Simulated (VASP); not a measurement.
# LiMg (P1) in VASP: a series of runs

Runs on LiMg. Level: PBEsol. Tasks: single point.

Program: VASP 6.6.1. These are calculated values, not measurements. Logs are shortened: lines on timing, memory, paths and dates and some standing lists are left out, and cuts for length are marked.

### 1 The cell of the first run

The typed cell holds 2 atoms: a = 3.366 Å, b = 3.472 Å, c = 3.481 Å, α = 91.09°, β = 89.97°, γ = 89.69°.

### 2 Single point, PBEsol (atoms moved at random and the cell strained at random)

INCAR reads:

```
PREC = Accurate ; ENCUT = 520
EDIFF = 1E-6 ; ISMEAR = 0
SIGMA = 0.1 ; LREAL = F
LASPH = T ; NELM = 60
ALGO = Normal ; ISIF = 2
LWAVE = F ; LCHARG = F
GGA = PS ; NBANDS = 10
```

KPOINTS reads:

```
regular mesh
0
Gamma
  8 8 8
```

POSCAR reads:

```
LiMg
1.0
    3.3663790480      0.0092455175      0.0009641284
    0.0092455175      3.4722718458     -0.0332205555
    0.0009641284     -0.0332205555      3.4807070010
Li Mg
1 1
Direct
    0.0181610549     -0.0107118095     -0.0018809428
    0.4809273549      0.5073808866      0.5250575351
```

Potentials or basis: VASP PAW PBE potentials, release 64 (Li_sv, Mg).

The run is started by

```bash
$ cat potpaw_PBE.64/Li_sv/POTCAR potpaw_PBE.64/Mg/POTCAR > POTCAR
$ mpirun -np 1 vasp_std > vasp.out
```

OUTCAR:

```text
PREC = Accurate
   ENCUT = 520
   EDIFF = 1E-6
   ISMEAR = 0
   LREAL = F
   LASPH = T
   NELM = 60
   ISIF = 2
   GGA = PS

 ion  position               nearest neighbor table
   1  0.018  0.989  0.998-   2 2.79   2 2.92   2 2.95   2 2.95   2 2.99   2 3.05   2 3.10   2 3.12

   2  0.481  0.507  0.525-   1 2.79   1 2.92   1 2.95   1 2.95   1 2.99   1 3.05   1 3.10   1 3.12

  LATTYP: Found a triclinic cell.
 ALAT       =     4.8232836828
 B/A-ratio  =     0.6979460682
 C/A-ratio  =     0.7216796464
 COS(alpha) =     0.0005371524
 COS(beta)  =     0.0141321325
 COS(gamma) =     0.6940540566

  Lattice vectors:

 A1 = (   3.3571335305,  -3.4630263283,   0.0341846839)
 A2 = (   3.3663790480,   0.0092455175,   0.0009641284)
 A3 = (   0.0009641284,  -0.0332205555,   3.4807070010)

Analysis of symmetry for initial positions (statically):
=====================================================================
 Subroutine PRICEL returns:
 Original cell was already a primitive cell.

 Routine SETGRP: Setting up the symmetry group for a
 triclinic supercell.

 Subroutine GETGRP returns: Found  1 space group operations
 (whereof  1 operations were pure point group operations)
 out of a pool of  2 trial point group operations.

The static configuration has the point symmetry C_1 .

Analysis of symmetry for dynamics (positions and initial velocities):
=====================================================================
 Subroutine PRICEL returns:
 Original cell was already a primitive cell.

 Routine SETGRP: Setting up the symmetry group for a
 triclinic supercell.

 Subroutine GETGRP returns: Found  1 space group operations
 (whereof  1 operations were pure point group operations)
 out of a pool of  2 trial point group operations.

The dynamic configuration has the point symmetry C_1 .

 Subroutine INISYM returns: Found  1 space group operations
 (whereof  1 operations are pure point group operations),
 and found     1 'primitive' translations

----------------------------------------------------------------------------------------

                                     Primitive cell

  volume of cell :      40.6819

  direct lattice vectors                    reciprocal lattice vectors
     3.366379048  0.009245517  0.000964128     0.297057281 -0.000791825 -0.000089840
     0.009245517  3.472271846 -0.033220555    -0.000791825  0.288024295  0.002749180
     0.000964128 -0.033220555  3.480707001    -0.000089840  0.002749180  0.287324218

  length of vectors
     3.366391882  3.472443067  3.480865663     0.297058350  0.288038503  0.287337384

  position of ions in fractional coordinates (direct lattice)
     0.018161055  0.989288190  0.998119057
     0.480927355  0.507380887  0.525057535

  ion indices of the primitive-cell ions
   primitive index   ion index
                 1           1
                 2           2

----------------------------------------------------------------------------------------

 KPOINTS: regular mesh

Automatic generation of k-mesh.
 Grid dimensions read from file:
 generate k-points for:    8    8    8

 Generating k-lattice:

  Cartesian coordinates                     Fractional coordinates (reciprocal lattice)
     0.037132160 -0.000098978 -0.000011230     0.125000000  0.000000000 -0.000000000
    -0.000098978  0.036003037  0.000343648     0.000000000  0.125000000  0.000000000
    -0.000011230  0.000343648  0.035915527     0.000000000 -0.000000000  0.125000000

  Length of vectors
     0.037132294  0.036004813  0.035917173

  Shift w.r.t. Gamma in fractional coordinates (k-lattice)
     0.000000000  0.000000000  0.000000000

 Subroutine IBZKPT returns following result:
 ===========================================

 Found    260 irreducible k-points:

 Following reciprocal coordinates:
            Coordinates               Weight
  0.000000  0.000000  0.000000      1.000000
  0.125000  0.000000 -0.000000      2.000000
  0.250000  0.000000 -0.000000      2.000000
  0.375000  0.000000 -0.000000      2.000000
  0.500000  0.000000 -0.000000      1.000000
  0.000000  0.125000  0.000000      2.000000
[... 16 lines left out ...]
  0.125000  0.375000 -0.000000      2.000000
  0.250000  0.375000  0.000000      2.000000
 [... further k-points ...]
   k-points           NKPTS =    260   k-points in BZ     NKDIM =    260   number of bands    NBANDS=     10
   number of dos      NEDOS =    301   number of ions     NIONS =      2
   total plane-waves  NPLWV =  21952
   dimension x,y,z NGX =    28 NGY =   28 NGZ =   28
   dimension x,y,z NGXF=    56 NGYF=   56 NGZF=   56
   ions per type =               1   1
   NGX,Y,Z   is equivalent  to a cutoff of  13.83, 13.41, 13.37 a.u.
   NGXF,Y,Z  is equivalent  to a cutoff of  27.66, 26.81, 26.75 a.u.
 SYSTEM =  unknown system
   PREC   = accura    normal or accurate (medium, high low for compatibility)
   ISTART =      0    job   : 0-new  1-cont  2-samecut
   ICHARG =      2    charge: 1-file 2-atom 10-const
   ISPIN  =      1    spin polarized calculation?
   LNONCOLLINEAR =      F non collinear calculations
   LSORBIT =      F    spin-orbit coupling
   LASPH  =      T    aspherical Exc in radial PAW
   ENCUT  =  520.0 eV  38.22 Ry    6.18 a.u.   6.26  6.46  6.47*2*pi/ulx,y,z
   NELM   =     60;   NELMIN=  2; NELMDL= -5     # of ELM steps
   EDIFF  = 0.1E-05   stopping-criterion for ELM
   LREAL  =      F    real-space projection
   EDIFFG = 0.1E-04   stopping-criterion for IOM
   NSW    =      0    number of steps for IOM
   IBRION =     -1    ionic relax: 0-MD 1-quasi-New 2-CG
   NFREE  =      0    steps in history (QN), initial steepest desc. (CG)
   ISIF   =      2    stress and relaxation
   ISYM   =      2    0-nonsym 1-usesym 2-fastsym
   POTIM  = 0.5000    time-step for ionic-motion
   TEBEG  =    0.0;   TEEND  =   0.0 temperature during run
   PSTRESS=    0.0 pullay stress
   NELECT =       5.0000    total number of electrons
   NUPDOWN=      -1.0000    fix difference up-down
   EMIN   =  10.00;   EMAX   =-10.00  energy-range for DOS
   EFERMI =   0.00;   METHOD = LEGACY
   ISMEAR =     0;   SIGMA  =   0.10  broadening in eV -4-tet -1-fermi 0-gaus
   EFERMI_NEDOS =   21; number of points for ismear=-14 and -15
   IALGO  =     38    algorithm
   IMIX   =      4    mixing-type and parameters
     AMIX     =   0.40;   BMIX     =  1.00
     AMIX_MAG =   1.60;   BMIX_MAG =  1.00
  volume/ion in A,a.u.               =      20.34       137.27
  Fermi-wavevector in a.u.,A,eV,Ry     =   0.813950  1.538142  9.014058  0.662515
  Thomas-Fermi vector in A             =   1.923768
   LORBIT       =      0    0 simple, 1 ext, 2 COOP (PROOUT), +10 PAW based schemes
   GGA     = PS    functional components
   LHFCALC =     F    Hartree Fock is set to
   AEXX    =    0.0000 exact exchange contribution
   IVDW    =     0    specifies the selected vdW correction
   LEPSILON=     F    determine dielectric tensor
   LRPA    =     F    only Hartree local field effects (RPA)
 non-spin polarized calculation
 Gauss-broadening in eV      SIGMA  =   0.10
  energy-cutoff  :      520.00
  volume of cell :       40.68
 maximum number of plane-waves:      1113
 NGX is ok and might be reduce to    28
   NGX = 13   NGY = 13   NGZ = 13

 number of electron       4.9999997 magnetization

 Free energy of the ion-electron system (eV)
  ---------------------------------------------------
  ext. energy  EPLUGINS =         0.00000000
  ---------------------------------------------------
  free energy    TOTEN  =        -3.78243417 eV

  energy without entropy =       -3.77876507  energy(sigma->0) =       -3.78059962

 E-fermi :   1.6723     XC(G=0):  -8.0405

 val. band max:        1.6662667819   @ k =   0.3750   0.2500   0.1250
 cond. band min:       1.7105005822   @ k =   0.1250  -0.3750   0.3750
 fundamental gap:      0.0442338003
 Fermi energy:         1.6723233522

 k-point     1 :       0.0000    0.0000    0.0000
  band No.  band energies     occupation
      1     -43.7533      2.00000
      2      -3.7880      2.00000
      3       6.4575      0.00000
      4       6.5849      0.00000
      5       7.2853      0.00000
      6       7.4204      0.00000
      7       7.7857      0.00000
      8      13.0721      0.00000
      9      17.0746      0.00000
     10      17.4265      0.00000

 k-point     2 :       0.1250    0.0000   -0.0000
  band No.  band energies     occupation
      1     -43.7530      2.00000
      2      -3.6051      2.00000
      3       5.0875      0.00000
      4       6.6437      0.00000
      5       6.7713      0.00000
      6       7.6196      0.00000
      7       9.8697      0.00000
      8      13.4316      0.00000
      9      15.7057      0.00000
     10      15.7134      0.00000

 k-point     3 :       0.2500    0.0000   -0.0000
  band No.  band energies     occupation
      1     -43.7522      2.00000
      2      -3.0631      2.00000
      3       2.8693      0.00000
      4       7.1938      0.00000
      5       7.3261      0.00000
      6       8.2089      0.00000
      7      11.3322      0.00000
      8      13.3372      0.00000
      9      13.4655      0.00000
     10      14.4322      0.00000

 k-point     4 :       0.3750    0.0000   -0.0000
  band No.  band energies     occupation
      1     -43.7513      2.00000
      2      -2.1971      2.00000
      3       0.9788      2.00000
      4       8.0813      0.00000
      5       8.2237      0.00000
      6       9.1420      0.00000
      7      11.2590      0.00000
      8      11.4756      0.00000
      9      12.0795      0.00000
     10      12.8851      0.00000
[... 222 lines left out ...]
 k-point    22 :       0.0000    0.3750    0.0000
  band No.  band energies     occupation
      1     -43.7519      2.00000
      2      -2.3206      2.00000
      3       0.7469      2.00000
      4       8.0205      0.00000
      5       8.8084      0.00000
      6       9.2613      0.00000
      7      11.0145      0.00000
      8      11.7444      0.00000
      9      12.4724      0.00000
     10      12.8480      0.00000

 k-point    23 :       0.1250    0.3750   -0.0000
  band No.  band energies     occupation
      1     -43.7516      2.00000
      2      -2.1348      2.00000
      3       0.9072      2.00000
      4       6.8989      0.00000
      5       8.2135      0.00000
      6       9.5560      0.00000
      7      10.5095      0.00000
      8      11.2680      0.00000
      9      13.4998      0.00000
     10      13.8864      0.00000

 k-point    24 :       0.2500    0.3750    0.0000
  band No.  band energies     occupation
      1     -43.7508      2.00000
      2      -1.5751      2.00000
      3       1.3346      2.00000
      4       4.7788      0.00000
      5       7.4252      0.00000
      6       8.7784      0.00000
      7      11.1389      0.00000
      8      11.8271      0.00000
      9      13.6919      0.00000
     10      15.1089      0.00000

 [... further k-points ...]

------------------------ aborting loop because EDIFF is reached ----------------------------------------

  FORCE on cell =-STRESS in cart. coord.  units (eV):
  Direction    XX          YY          ZZ          XY          YZ          ZX
  --------------------------------------------------------------------------------------
  -------------------------------------------------------------------------------------
  Total       -0.0082842     -0.1538370     -0.1860366     -0.0733763      0.2088565     -0.0541280
  in kB       -0.3262587     -6.0585700     -7.3266882     -2.8897829      8.2254053     -2.1317271
  external PRESSURE =      -4.5705056 kB  Pullay stress =       0.0000000 kB

 VOLUME and BASIS-vectors are now :
 -----------------------------------------------------------------------------
  energy-cutoff  :      520.00
  volume of cell :       40.68
      direct lattice vectors                 reciprocal lattice vectors
     3.366379048  0.009245517  0.000964128     0.297057281 -0.000791825 -0.000089840
     0.009245517  3.472271846 -0.033220555    -0.000791825  0.288024295  0.002749180
     0.000964128 -0.033220555  3.480707001    -0.000089840  0.002749180  0.287324218

 POSITION                                       TOTAL-FORCE (eV/Angst)
 -----------------------------------------------------------------------------------
      0.07125      3.40209      3.44131        -0.249382      0.143562      0.201207
      1.62418      1.74877      1.81118         0.249382     -0.143562     -0.201207
 -----------------------------------------------------------------------------------
    total drift:                                0.000200     -0.000534     -0.000256

  FREE ENERGIE OF THE ION-ELECTRON SYSTEM (eV)
  ---------------------------------------------------
  free  energy   TOTEN  =        -3.7824341651 eV

  energy  without entropy=       -3.7787650749  energy(sigma->0) =       -3.78059962
```

Run time: 1.8 min. Hardware: 1 thread of Intel Xeon 8259CL, shared host; peak memory 0.24 GiB.

What came out:

```
Free energy            : -3.7824 eV
Largest force          : 0.351 eV/Å
Band gap on the k mesh : zero (an odd number of electrons rules out a gap without spin polarisation)
```

Forces on the atoms (eV/Å):
```
Li  -0.249  0.144  0.201
Mg   0.249 -0.144 -0.201
```

Caveat: the cell differs from its parent crystal (atoms moved at random and the cell strained at random); the cutoff is under 1.25 times the usual one of these potentials, so pressure, stress and relaxed cells hold a basis-set (Pulay) error; the PAW data sets were made with another functional, which shifts forces and pressure a little.

### 3 Single point, PBEsol

INCAR reads:

```
SYSTEM = LiMg
PREC     = Accurate       ! precision mode
ENCUT    = 520            ! plane-wave cutoff, eV
EDIFF    = 1E-6           ! SCF threshold, eV
ISMEAR   = 0              ! smearing method
SIGMA    = 0.1            ! smearing width, eV
LREAL    = .False.        ! projectors in reciprocal space
LASPH    = .True.         ! aspherical terms in the spheres
NELM     = 60             ! most SCF steps
ALGO     = Normal         ! electronic algorithm
ISIF     = 2              ! what is computed and relaxed
LWAVE    = .False.        ! write WAVECAR
LCHARG   = .False.        ! write CHGCAR
GGA      = PS             ! functional
NBANDS   = 10             ! bands
```

KPOINTS reads:

```
Automatic mesh
0
Gamma
  8 8 8
  0 0 0
```

POSCAR is that of step 2.

Potentials or basis: VASP PAW PBE potentials, release 64 (Li_sv, Mg).

The run is started by

```bash
$ cat potpaw_PBE.64/Li_sv/POTCAR potpaw_PBE.64/Mg/POTCAR > POTCAR
$ mpirun -np 1 vasp_std > vasp.out
```

Wall time 1.8 min (1 thread of Intel Xeon 8259CL, shared host); peak memory 0.24 GiB.

The run converged. Its results:

| Quantity | Value |
| --- | --- |
| Free energy | -3.7824 eV |
| Largest force | 0.351 eV/Å |
| Band gap on the k mesh | zero (an odd number of electrons rules out a gap without spin polarisation) |

Forces on the atoms (eV/Å):
```
Li  -0.249  0.144  0.201
Mg   0.249 -0.144 -0.201
```

Levels at points of the mesh, in eV from the Fermi level:
```csv
k point,band 1,band 2,band 3,band 4,band 5,band 6
"(0.00, 0.00, 0.00)",-45.43,-5.46,4.79,4.91,5.61,5.75
"(0.50, 0.00, 0.00)",-45.42,-3.08,-1.82,7.23,7.40,8.25
"(0.00, 0.50, 0.00)",-45.42,-3.31,-1.93,7.14,7.91,8.21
"(0.50, 0.50, 0.00)",-45.42,-0.48,-0.40,0.47,2.26,9.68
"(0.00, 0.00, 0.50)",-45.42,-3.32,-1.94,7.16,7.90,8.24
"(0.50, 0.00, 0.50)",-45.42,-0.48,-0.42,0.45,2.25,9.70
"(0.00, 0.50, 0.50)",-45.42,-0.69,-0.53,0.16,2.14,10.21
"(0.50, 0.50, 0.50)",-45.42,2.21,2.27,2.33,2.63,2.71
```

Caveat: the cutoff is under 1.25 times the usual one of these potentials, so pressure, stress and relaxed cells hold a basis-set (Pulay) error; the PAW data sets were made with another functional, which shifts forces and pressure a little.
